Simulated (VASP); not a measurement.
Set up this calculation in VASP 6.6.1, as the native input.

```
Task                   : single point
Functional             : PBEsol
Potentials or basis    : VASP PAW PBE potentials, release 64 (Ti_sv, Pd)
Cutoff                 : 520 eV
k mesh                 : 9 × 9 × 9
Occupations            : fermi-dirac, width 0.15 eV
Spin                   : no spin polarisation
Dipole correction      : no
Further INCAR settings : ALGO = Normal; EDIFF = 1e-06; NBANDS = 18
```

The structure of TiPd lies in POSCAR:

```
TiPd
1.0
    3.1224307487      0.0000000000      0.0000000000
    0.0000000000      3.1224307487      0.0000000000
    0.0000000000      0.0000000000      3.1224307487
Ti Pd
1 1
Direct
    0.5000000000      0.5000000000      0.5000000000
    0.0000000000      0.0000000000      0.0000000000
```

One way to write it, as run:

INCAR

```
SYSTEM = TiPd
  ALGO = Normal
  EDIFF = 1E-6
  ENCUT = 520
  GGA = PS
  ISIF = 2
  ISMEAR = -1
  LASPH = .TRUE.
  LCHARG = .TRUE.
  LELF = .TRUE.
  LREAL = .FALSE.
  LVHAR = .TRUE.
  LWAVE = .FALSE.
  NBANDS = 18
  NELM = 60
  PREC = Accurate
  SIGMA = 0.15
```

KPOINTS

```
k-points
0
G
  9 9 9
  0 0 0
```

Potentials or basis: VASP PAW PBE potentials, release 64 (Ti_sv, Pd).

The run is started by

```sh
$ cat potpaw_PBE.64/Ti_sv/POTCAR potpaw_PBE.64/Pd/POTCAR > POTCAR
$ mpirun -np 1 vasp_std > vasp.out
```

Results of the run:

```json
{
 "Pressure": "2.0 GPa",
 "Band gap on the k mesh": "zero (band 11 reaches 10.77 eV, above the bottom of band 12 at 8.96 eV)"
}
```

Caveat: the PAW data sets were made with another functional, which shifts forces and pressure a little.

Run time: 8.3 s on 1 thread of Intel Xeon 6975P-C, with other jobs on the host, peak memory 0.15 GiB.
